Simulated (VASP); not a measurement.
# Ta2Se (P4/nmm) in VASP: notebook

The runs below take Ta2Se through single point, relaxation of cell and atoms, with PBEsol.

Program: VASP 6.6.1. These are calculated values, not measurements. Logs are shortened: lines on timing, memory, paths and dates and some standing lists are left out, and cuts for length are marked.

### 1 The cell of the first run

It takes space group P4/nmm (No. 129, tetragonal). Conventional cell: a = 3.358 Å, b = 3.358 Å, c = 9.849 Å, α = 90.00°, β = 90.00°, γ = 90.00°. Within 3.5 Å of Ta (site symmetry 4mm) lie 4 Se at 2.66 Å and 9 Ta at 2.88 to 3.36 Å. Ta (site symmetry 4mm) has 13 Ta at 2.81 to 3.36 Å and 1 Se at 2.83 Å within 3.7 Å. Within 3.6 Å of Se (site symmetry 4mm) lie 5 Ta at 2.66 to 2.83 Å and 8 Se at 3.36 to 3.59 Å.

### 2 Single point, PBEsol

INCAR

```
SYSTEM = Ta2Se
PREC = Accurate
ENCUT = 500
EDIFF = 1E-6
ISMEAR = 0
SIGMA = 0.1
LREAL = .FALSE.
LASPH = .TRUE.
NELM = 120
ALGO = Normal
ISIF = 2
LWAVE = .FALSE.
LCHARG = .FALSE.
GGA = PS
NBANDS = 37
GGA_COMPAT = .FALSE.
```

KPOINTS

```
regular mesh
0
G
  10 10 4
  0 0 0
```

POSCAR

```
Ta2Se
1.0
    3.3575787322      0.0000000000      0.0000000000
    0.0000000000      3.3575787322      0.0000000000
    0.0000000000      0.0000000000      9.8492711019
Ta Se
4 2
Direct
    0.5000000000      0.0000000000      0.7585699964
    0.0000000000      0.5000000000      0.2414300036
    0.5000000000      0.0000000000      0.0761691893
    0.0000000000      0.5000000000      0.9238308107
    0.5000000000      0.0000000000      0.3635385629
    0.0000000000      0.5000000000      0.6364614371
```

Potentials or basis: VASP PAW PBE potentials, release 64 (Ta_pv, Se).

Launch:

```sh
$ cat potpaw_PBE.64/Ta_pv/POTCAR potpaw_PBE.64/Se/POTCAR > POTCAR
$ mpirun -np 1 vasp_std > vasp.out
```

OUTCAR:

```text
SYSTEM = Ta2Se
   PREC = Accurate
   ENCUT = 500
   EDIFF = 1E-6
   ISMEAR = 0
   LREAL = .FALSE.
   LASPH = .TRUE.
   NELM = 120
   ISIF = 2
   GGA = PS

 ion  position               nearest neighbor table
   1  0.500  0.000  0.759-   6 2.66   6 2.66   6 2.66   6 2.66   4 2.88   4 2.88   4 2.88   4 2.88
                             3 3.13
   2  0.000  0.500  0.241-   5 2.66   5 2.66   5 2.66   5 2.66   3 2.88   3 2.88   3 2.88   3 2.88
                             4 3.13
   3  0.500  0.000  0.076-   4 2.81   4 2.81   4 2.81   4 2.81   5 2.83   2 2.88   2 2.88   2 2.88
                             2 2.88   1 3.13
   4  0.000  0.500  0.924-   3 2.81   3 2.81   3 2.81   3 2.81   6 2.83   1 2.88   1 2.88   1 2.88
                             1 2.88   2 3.13
   5  0.500  0.000  0.364-   2 2.66   2 2.66   2 2.66   2 2.66   3 2.83
   6  0.000  0.500  0.636-   1 2.66   1 2.66   1 2.66   1 2.66   4 2.83

  LATTYP: Found a simple tetragonal cell.
 ALAT       =     3.3575787322
 C/A-ratio  =     2.9334445705

  Lattice vectors:

 A1 = (   3.3575787322,   0.0000000000,   0.0000000000)
 A2 = (   0.0000000000,   3.3575787322,   0.0000000000)
 A3 = (   0.0000000000,   0.0000000000,   9.8492711019)

Analysis of symmetry for initial positions (statically):
=====================================================================
 Subroutine PRICEL returns:
 Original cell was already a primitive cell.

 Routine SETGRP: Setting up the symmetry group for a
 simple tetragonal supercell.

 Subroutine GETGRP returns: Found 16 space group operations
 (whereof  8 operations were pure point group operations)
 out of a pool of 16 trial point group operations.

The static configuration has the point symmetry D_2d.
 The point group associated with its full space group is D_4h.

Analysis of symmetry for dynamics (positions and initial velocities):
=====================================================================
 Subroutine PRICEL returns:
 Original cell was already a primitive cell.

 Routine SETGRP: Setting up the symmetry group for a
 simple tetragonal supercell.

 Subroutine GETGRP returns: Found 16 space group operations
 (whereof  8 operations were pure point group operations)
 out of a pool of 16 trial point group operations.

The dynamic configuration has the point symmetry D_2d.
 The point group associated with its full space group is D_4h.

 Subroutine INISYM returns: Found 16 space group operations
 (whereof  8 operations are pure point group operations),
 and found     1 'primitive' translations

----------------------------------------------------------------------------------------

                                     Primitive cell

  volume of cell :     111.0341

  direct lattice vectors                    reciprocal lattice vectors
     3.357578732  0.000000000  0.000000000     0.297833671  0.000000000  0.000000000
     0.000000000  3.357578732  0.000000000     0.000000000  0.297833671  0.000000000
     0.000000000  0.000000000  9.849271102     0.000000000  0.000000000  0.101530356

  length of vectors
     3.357578732  3.357578732  9.849271102     0.297833671  0.297833671  0.101530356

  position of ions in fractional coordinates (direct lattice)
     0.500000000  0.000000000  0.758569996
     0.000000000  0.500000000  0.241430004
     0.500000000  0.000000000  0.076169189
     0.000000000  0.500000000  0.923830811
     0.500000000  0.000000000  0.363538563
     0.000000000  0.500000000  0.636461437

  ion indices of the primitive-cell ions
   primitive index   ion index
                 1           1
                 2           2
                 3           3
                 4           4
                 5           5
                 6           6

----------------------------------------------------------------------------------------

 KPOINTS: regular mesh

Automatic generation of k-mesh.
 Grid dimensions read from file:
 generate k-points for:   10   10    4

 Generating k-lattice:

  Cartesian coordinates                     Fractional coordinates (reciprocal lattice)
     0.029783367  0.000000000  0.000000000     0.100000000  0.000000000  0.000000000
     0.000000000  0.029783367  0.000000000     0.000000000  0.100000000  0.000000000
     0.000000000  0.000000000  0.025382589     0.000000000  0.000000000  0.250000000

  Length of vectors
     0.029783367  0.029783367  0.025382589

  Shift w.r.t. Gamma in fractional coordinates (k-lattice)
     0.000000000  0.000000000  0.000000000

 Subroutine IBZKPT returns following result:
 ===========================================

 Found     63 irreducible k-points:

 Following reciprocal coordinates:
            Coordinates               Weight
  0.000000  0.000000  0.000000      1.000000
  0.100000  0.000000  0.000000      4.000000
  0.200000  0.000000  0.000000      4.000000
  0.300000  0.000000  0.000000      4.000000
  0.400000  0.000000  0.000000      4.000000
  0.500000  0.000000  0.000000      2.000000
[... 16 lines left out ...]
  0.100000  0.000000  0.250000      8.000000
  0.200000  0.000000  0.250000      8.000000
 [... further k-points ...]
   k-points           NKPTS =     63   k-points in BZ     NKDIM =     63   number of bands    NBANDS=     37
   number of dos      NEDOS =    301   number of ions     NIONS =      6
   total plane-waves  NPLWV =  41472
   dimension x,y,z NGX =    24 NGY =   24 NGZ =   72
   dimension x,y,z NGXF=    48 NGYF=   48 NGZF=  144
   ions per type =               4   2
   NGX,Y,Z   is equivalent  to a cutoff of  11.88, 11.88, 12.15 a.u.
   NGXF,Y,Z  is equivalent  to a cutoff of  23.77, 23.77, 24.31 a.u.
 SYSTEM =  Ta2Se
   PREC   = accura    normal or accurate (medium, high low for compatibility)
   ISTART =      0    job   : 0-new  1-cont  2-samecut
   ICHARG =      2    charge: 1-file 2-atom 10-const
   ISPIN  =      1    spin polarized calculation?
   LNONCOLLINEAR =      F non collinear calculations
   LSORBIT =      F    spin-orbit coupling
   LASPH  =      T    aspherical Exc in radial PAW
   ENCUT  =  500.0 eV  36.75 Ry    6.06 a.u.   6.12  6.12 17.96*2*pi/ulx,y,z
   NELM   =    120;   NELMIN=  2; NELMDL= -5     # of ELM steps
   EDIFF  = 0.1E-05   stopping-criterion for ELM
   LREAL  =      F    real-space projection
   EDIFFG = 0.1E-04   stopping-criterion for IOM
   NSW    =      0    number of steps for IOM
   IBRION =     -1    ionic relax: 0-MD 1-quasi-New 2-CG
   NFREE  =      0    steps in history (QN), initial steepest desc. (CG)
   ISIF   =      2    stress and relaxation
   ISYM   =      2    0-nonsym 1-usesym 2-fastsym
   POTIM  = 0.5000    time-step for ionic-motion
   TEBEG  =    0.0;   TEEND  =   0.0 temperature during run
   PSTRESS=    0.0 pullay stress
   NELECT =      56.0000    total number of electrons
   NUPDOWN=      -1.0000    fix difference up-down
   EMIN   =  10.00;   EMAX   =-10.00  energy-range for DOS
   EFERMI =   0.00;   METHOD = LEGACY
   ISMEAR =     0;   SIGMA  =   0.10  broadening in eV -4-tet -1-fermi 0-gaus
   EFERMI_NEDOS =   21; number of points for ismear=-14 and -15
   IALGO  =     38    algorithm
   IMIX   =      4    mixing-type and parameters
     AMIX     =   0.40;   BMIX     =  1.00
     AMIX_MAG =   1.60;   BMIX_MAG =  1.00
  volume/ion in A,a.u.               =      18.51       124.88
  Fermi-wavevector in a.u.,A,eV,Ry     =   1.303123  2.462545 23.104448  1.698129
  Thomas-Fermi vector in A             =   2.434146
   LORBIT       =      0    0 simple, 1 ext, 2 COOP (PROOUT), +10 PAW based schemes
   GGA     = PS    functional components
   LHFCALC =     F    Hartree Fock is set to
   AEXX    =    0.0000 exact exchange contribution
   IVDW    =     0    specifies the selected vdW correction
   LEPSILON=     F    determine dielectric tensor
   LRPA    =     F    only Hartree local field effects (RPA)
 non-spin polarized calculation
 Gauss-broadening in eV      SIGMA  =   0.10
  energy-cutoff  :      500.00
  volume of cell :      111.03
 maximum number of plane-waves:      2872
   NGX = 13   NGY = 13   NGZ = 35

 number of electron      55.9999987 magnetization

 Free energy of the ion-electron system (eV)
  ---------------------------------------------------
  ext. energy  EPLUGINS =         0.00000000
  ---------------------------------------------------
  free energy    TOTEN  =       -60.79221154 eV

  energy without entropy =      -60.77278227  energy(sigma->0) =      -60.78249690

 E-fermi :   6.3567     XC(G=0): -11.9503

 val. band max:        6.3556964650   @ k =   0.1000   0.0000   0.2500
 cond. band min:       6.3666297202   @ k =   0.4000   0.1000   0.0000
 fundamental gap:      0.0109332552
 Fermi energy:         6.3566634590

 k-point     1 :       0.0000    0.0000    0.0000
  band No.  band energies     occupation
      1     -28.5570      2.00000
      2     -28.5570      2.00000
      3     -28.5347      2.00000
      4     -28.5347      2.00000
      5     -28.4920      2.00000
      6     -28.4377      2.00000
[... 29 lines left out ...]
     36       8.8831      0.00000
     37       8.8853      0.00000

 k-point     2 :       0.1000    0.0000    0.0000
  band No.  band energies     occupation
      1     -28.5757      2.00000
      2     -28.5661      2.00000
      3     -28.5503      2.00000
      4     -28.5303      2.00000
      5     -28.4998      2.00000
      6     -28.4370      2.00000
[... 29 lines left out ...]
     36       9.0187      0.00000
     37       9.0973      0.00000

 k-point     3 :       0.2000    0.0000    0.0000
  band No.  band energies     occupation
      1     -28.6407      2.00000
      2     -28.6255      2.00000
      3     -28.5328      2.00000
      4     -28.5205      2.00000
      5     -28.5188      2.00000
      6     -28.4388      2.00000
[... 29 lines left out ...]
     36       8.9209      0.00000
     37       9.4814      0.00000
[... 761 lines left out ...]
 k-point    23 :       0.1000    0.0000    0.2500
  band No.  band energies     occupation
      1     -28.5757      2.00000
      2     -28.5661      2.00000
      3     -28.5503      2.00000
      4     -28.5304      2.00000
      5     -28.5001      2.00000
      6     -28.4367      2.00000
[... 29 lines left out ...]
     36       8.8309      0.00000
     37       9.2486      0.00000

 k-point    24 :       0.2000    0.0000    0.2500
  band No.  band energies     occupation
      1     -28.6407      2.00000
      2     -28.6255      2.00000
      3     -28.5328      2.00000
      4     -28.5207      2.00000
      5     -28.5188      2.00000
      6     -28.4385      2.00000
[... 29 lines left out ...]
     36       9.1033      0.00000
     37       9.4680      0.00000

 [... further k-points ...]

------------------------ aborting loop because EDIFF is reached ----------------------------------------

  FORCE on cell =-STRESS in cart. coord.  units (eV):
  Direction    XX          YY          ZZ          XY          YZ          ZX
  --------------------------------------------------------------------------------------
  -------------------------------------------------------------------------------------
  Total        0.2083348      0.2083348      0.1732194      0.0000000      0.0000000     -0.0000000
  in kB        3.0061861      3.0061861      2.4994851      0.0000000      0.0000000     -0.0000000
  external PRESSURE =       2.8372857 kB  Pullay stress =       0.0000000 kB

 VOLUME and BASIS-vectors are now :
 -----------------------------------------------------------------------------
  energy-cutoff  :      500.00
  volume of cell :      111.03
      direct lattice vectors                 reciprocal lattice vectors
     3.357578732  0.000000000  0.000000000     0.297833671  0.000000000  0.000000000
     0.000000000  3.357578732  0.000000000     0.000000000  0.297833671  0.000000000
     0.000000000  0.000000000  9.849271102     0.000000000  0.000000000  0.101530356

 POSITION                                       TOTAL-FORCE (eV/Angst)
 -----------------------------------------------------------------------------------
      1.67879      0.00000      7.47136         0.000000      0.000000      0.017333
      0.00000      1.67879      2.37791        -0.000000     -0.000000     -0.017333
      1.67879      0.00000      0.75021        -0.000000      0.000000     -0.007989
      0.00000      1.67879      9.09906         0.000000      0.000000      0.007989
      1.67879      0.00000      3.58059         0.000000      0.000000      0.039188
      0.00000      1.67879      6.26868         0.000000      0.000000     -0.039188
 -----------------------------------------------------------------------------------
    total drift:                                0.000000      0.000000     -0.000000

  FREE ENERGIE OF THE ION-ELECTRON SYSTEM (eV)
  ---------------------------------------------------
  free  energy   TOTEN  =       -60.7922115419 eV

  energy  without entropy=      -60.7727822658  energy(sigma->0) =      -60.78249690
```

Wall time 2.9 min (1 thread of Oxide Virtual Turin-like, shared host); peak memory 0.29 GiB.

Results:

- Free energy: -60.7922 eV
- Pressure: 0.3 GPa
- Largest force: 0.039 eV/Å
- Band gap on the k mesh: zero (bands 28 and 29 overlap by 0.37 eV)

Forces in eV/Å, atoms in the order of the input:
```
Ta   0.000  0.000  0.017
Ta   0.000  0.000 -0.017
Ta   0.000  0.000 -0.008
Ta   0.000  0.000  0.008
Se   0.000  0.000  0.039
Se   0.000  0.000 -0.039
```

Levels at points of the mesh, in eV from the Fermi level:
```csv
k point,band 24,band 25,band 26,band 27,band 28,band 29,band 30,band 31,band 32,band 33
"(0.00, 0.00, 0.00)",-2.61,-1.28,-0.18,0.20,0.20,0.39,0.39,0.69,1.37,1.56
"(0.50, 0.00, 0.00)",-1.57,-1.45,-1.45,-1.19,-1.19,0.61,0.61,1.30,1.30,2.60
"(0.50, 0.50, 0.00)",-2.04,-1.90,-1.90,-0.36,-0.36,1.29,1.29,2.78,2.78,3.32
"(0.00, 0.00, 0.50)",-2.62,-1.24,-0.18,0.19,0.19,0.37,0.37,0.68,0.82,1.05
"(0.50, 0.00, 0.50)",-2.08,-1.48,-1.48,-1.04,-1.04,0.78,0.78,1.51,1.51,2.47
"(0.50, 0.50, 0.50)",-2.04,-1.90,-1.90,-0.32,-0.32,0.76,0.76,2.86,2.86,3.32
```

Caveat: the PAW data sets were made with another functional, which shifts forces and pressure a little; spin-orbit coupling is left out, which moves the levels of the heavy elements.

### 3 Relaxation of cell and atoms, PBEsol

This run uses another cell than the first one, of 18.67 Å³/atom.

INCAR

```
SYSTEM = Ta2Se
PREC = Accurate ; ENCUT = 500
EDIFF = 1E-7 ; ISMEAR = 0
SIGMA = 0.1 ; LREAL = .False.
LASPH = .True. ; NELM = 120
ALGO = Normal ; ISIF = 3
LWAVE = .False. ; LCHARG = .False.
GGA = PS ; IBRION = 2
NSW = 100 ; EDIFFG = -0.002
GGA_COMPAT = .False. ; NELMIN = 4
```

KPOINTS

```
regular mesh
0
Gamma
  10 10 4
  0 0 0
```

POSCAR

```
Ta2Se
1.0
    3.3750000000      0.0000000000      0.0000000000
    0.0000000000      3.3750000000      0.0000000000
    0.0000000000      0.0000000000      9.8320000000
Ta Se
4 2
Direct
    0.5000000000      0.0000000000      0.7553000000
    0.0000000000      0.5000000000      0.2447000000
    0.5000000000      0.0000000000      0.0776000000
    0.0000000000      0.5000000000      0.9224000000
    0.5000000000      0.0000000000      0.3665000000
    0.0000000000      0.5000000000      0.6335000000
```

Potentials or basis: VASP PAW PBE potentials, release 64 (Ta_pv, Se).

Launch:

```sh
$ cat potpaw_PBE.64/Ta_pv/POTCAR potpaw_PBE.64/Se/POTCAR > POTCAR
$ mpirun -np 1 vasp_std > vasp.out
```

Run time: 45 min. Hardware: 1 thread of Oxide Virtual Turin-like, shared host; peak memory 0.33 GiB.

Results (log left out):

```
Free energy                           : -60.7927 eV
Relaxed volume                        : 18.53 Å³/atom
Relaxed cell                          : a = 3.359 Å, b = 3.359 Å, c = 9.854 Å, α = 90.00°, β = 90.00°, γ = 90.00°
Space group after relaxing (to 0.1 Å) : P4/nmm (No. 129)
Energy gained by relaxing             : 3.0 meV/atom
Ionic steps                           : 21
Pressure after relaxing               : 0.0 GPa
Band gap on the k mesh                : zero (bands 28 and 29 overlap by 0.37 eV)
```

Step by step:
| step | energy change (eV) | largest force (eV/Å) | pressure (GPa) | volume (Å³) |
| --- | --- | --- | --- | --- |
| 1 | 0.0000 | 0.1940 | -2.62 | 111.99 |
| 2 | 0.0436 | 0.3511 | 5.90 | 107.12 |
| 3 | -0.0150 | 0.1195 | 0.07 | 110.33 |
| 4 | -0.0150 | 0.1192 | 0.13 | 110.29 |
| 5 | -0.0165 | 0.0489 | 0.08 | 110.30 |
| 6 | -0.0166 | 0.0372 | 0.07 | 110.31 |
| 7 | -0.0167 | 0.0331 | -0.06 | 110.42 |
| 8 | -0.0168 | 0.0395 | -0.13 | 110.49 |
| 9 | -0.0169 | 0.0358 | -0.07 | 110.48 |
| 10 | -0.0171 | 0.0510 | 0.13 | 110.44 |
| 11 | -0.0172 | 0.0454 | 0.12 | 110.48 |
| 12 | -0.0175 | 0.0283 | 0.09 | 110.60 |
| 13 | -0.0179 | 0.0283 | 0.03 | 110.84 |
| 14 | -0.0180 | 0.0296 | 0.00 | 110.96 |
| 15 | -0.0181 | 0.0156 | -0.01 | 111.08 |
| 16 | -0.0182 | 0.0058 | -0.02 | 111.22 |
| 17 | -0.0182 | 0.0053 | -0.03 | 111.21 |
| 18 | -0.0182 | 0.0047 | -0.03 | 111.21 |
| 19 | -0.0182 | 0.0035 | 0.05 | 111.17 |
| 20 | -0.0182 | 0.0030 | 0.01 | 111.19 |
| 21 | -0.0182 | 0.0009 | 0.00 | 111.19 |

Final structure:
```cif
data_structure
_symmetry_space_group_name_H-M 'P 1'
_symmetry_Int_Tables_number 1
_cell_length_a 3.3592
_cell_length_b 3.3592
_cell_length_c 9.8539
_cell_angle_alpha 90.000
_cell_angle_beta 90.000
_cell_angle_gamma 90.000
_cell_volume 111.19
loop_
_atom_site_label
_atom_site_type_symbol
_atom_site_fract_x
_atom_site_fract_y
_atom_site_fract_z
_atom_site_occupancy
Ta1 Ta 0.50000 0.00000 0.75872 1
Ta2 Ta 0.00000 0.50000 0.24128 1
Ta3 Ta 0.50000 0.00000 0.07614 1
Ta4 Ta 0.00000 0.50000 0.92386 1
Se1 Se 0.50000 0.00000 0.36370 1
Se2 Se 0.00000 0.50000 0.63630 1
```

Levels at points of the mesh, in eV from the Fermi level:
| k point | band 24 | band 25 | band 26 | band 27 | band 28 | band 29 | band 30 | band 31 | band 32 | band 33 |
| --- | --- | --- | --- | --- | --- | --- | --- | --- | --- | --- |
| (0.00, 0.00, 0.00) | -2.60 | -1.27 | -0.18 | 0.20 | 0.20 | 0.39 | 0.39 | 0.69 | 1.35 | 1.54 |
| (0.50, 0.00, 0.00) | -1.58 | -1.45 | -1.45 | -1.19 | -1.19 | 0.61 | 0.61 | 1.30 | 1.30 | 2.60 |
| (0.50, 0.50, 0.00) | -2.04 | -1.90 | -1.90 | -0.36 | -0.36 | 1.29 | 1.29 | 2.77 | 2.77 | 3.31 |
| (0.00, 0.00, 0.50) | -2.61 | -1.23 | -0.18 | 0.20 | 0.20 | 0.37 | 0.37 | 0.69 | 0.81 | 1.04 |
| (0.50, 0.00, 0.50) | -2.08 | -1.48 | -1.48 | -1.04 | -1.04 | 0.78 | 0.78 | 1.51 | 1.51 | 2.47 |
| (0.50, 0.50, 0.50) | -2.04 | -1.89 | -1.89 | -0.33 | -0.33 | 0.76 | 0.76 | 2.85 | 2.85 | 3.31 |

Caveat: the PAW data sets were made with another functional, which shifts forces and pressure a little; spin-orbit coupling is left out, which moves the levels of the heavy elements.
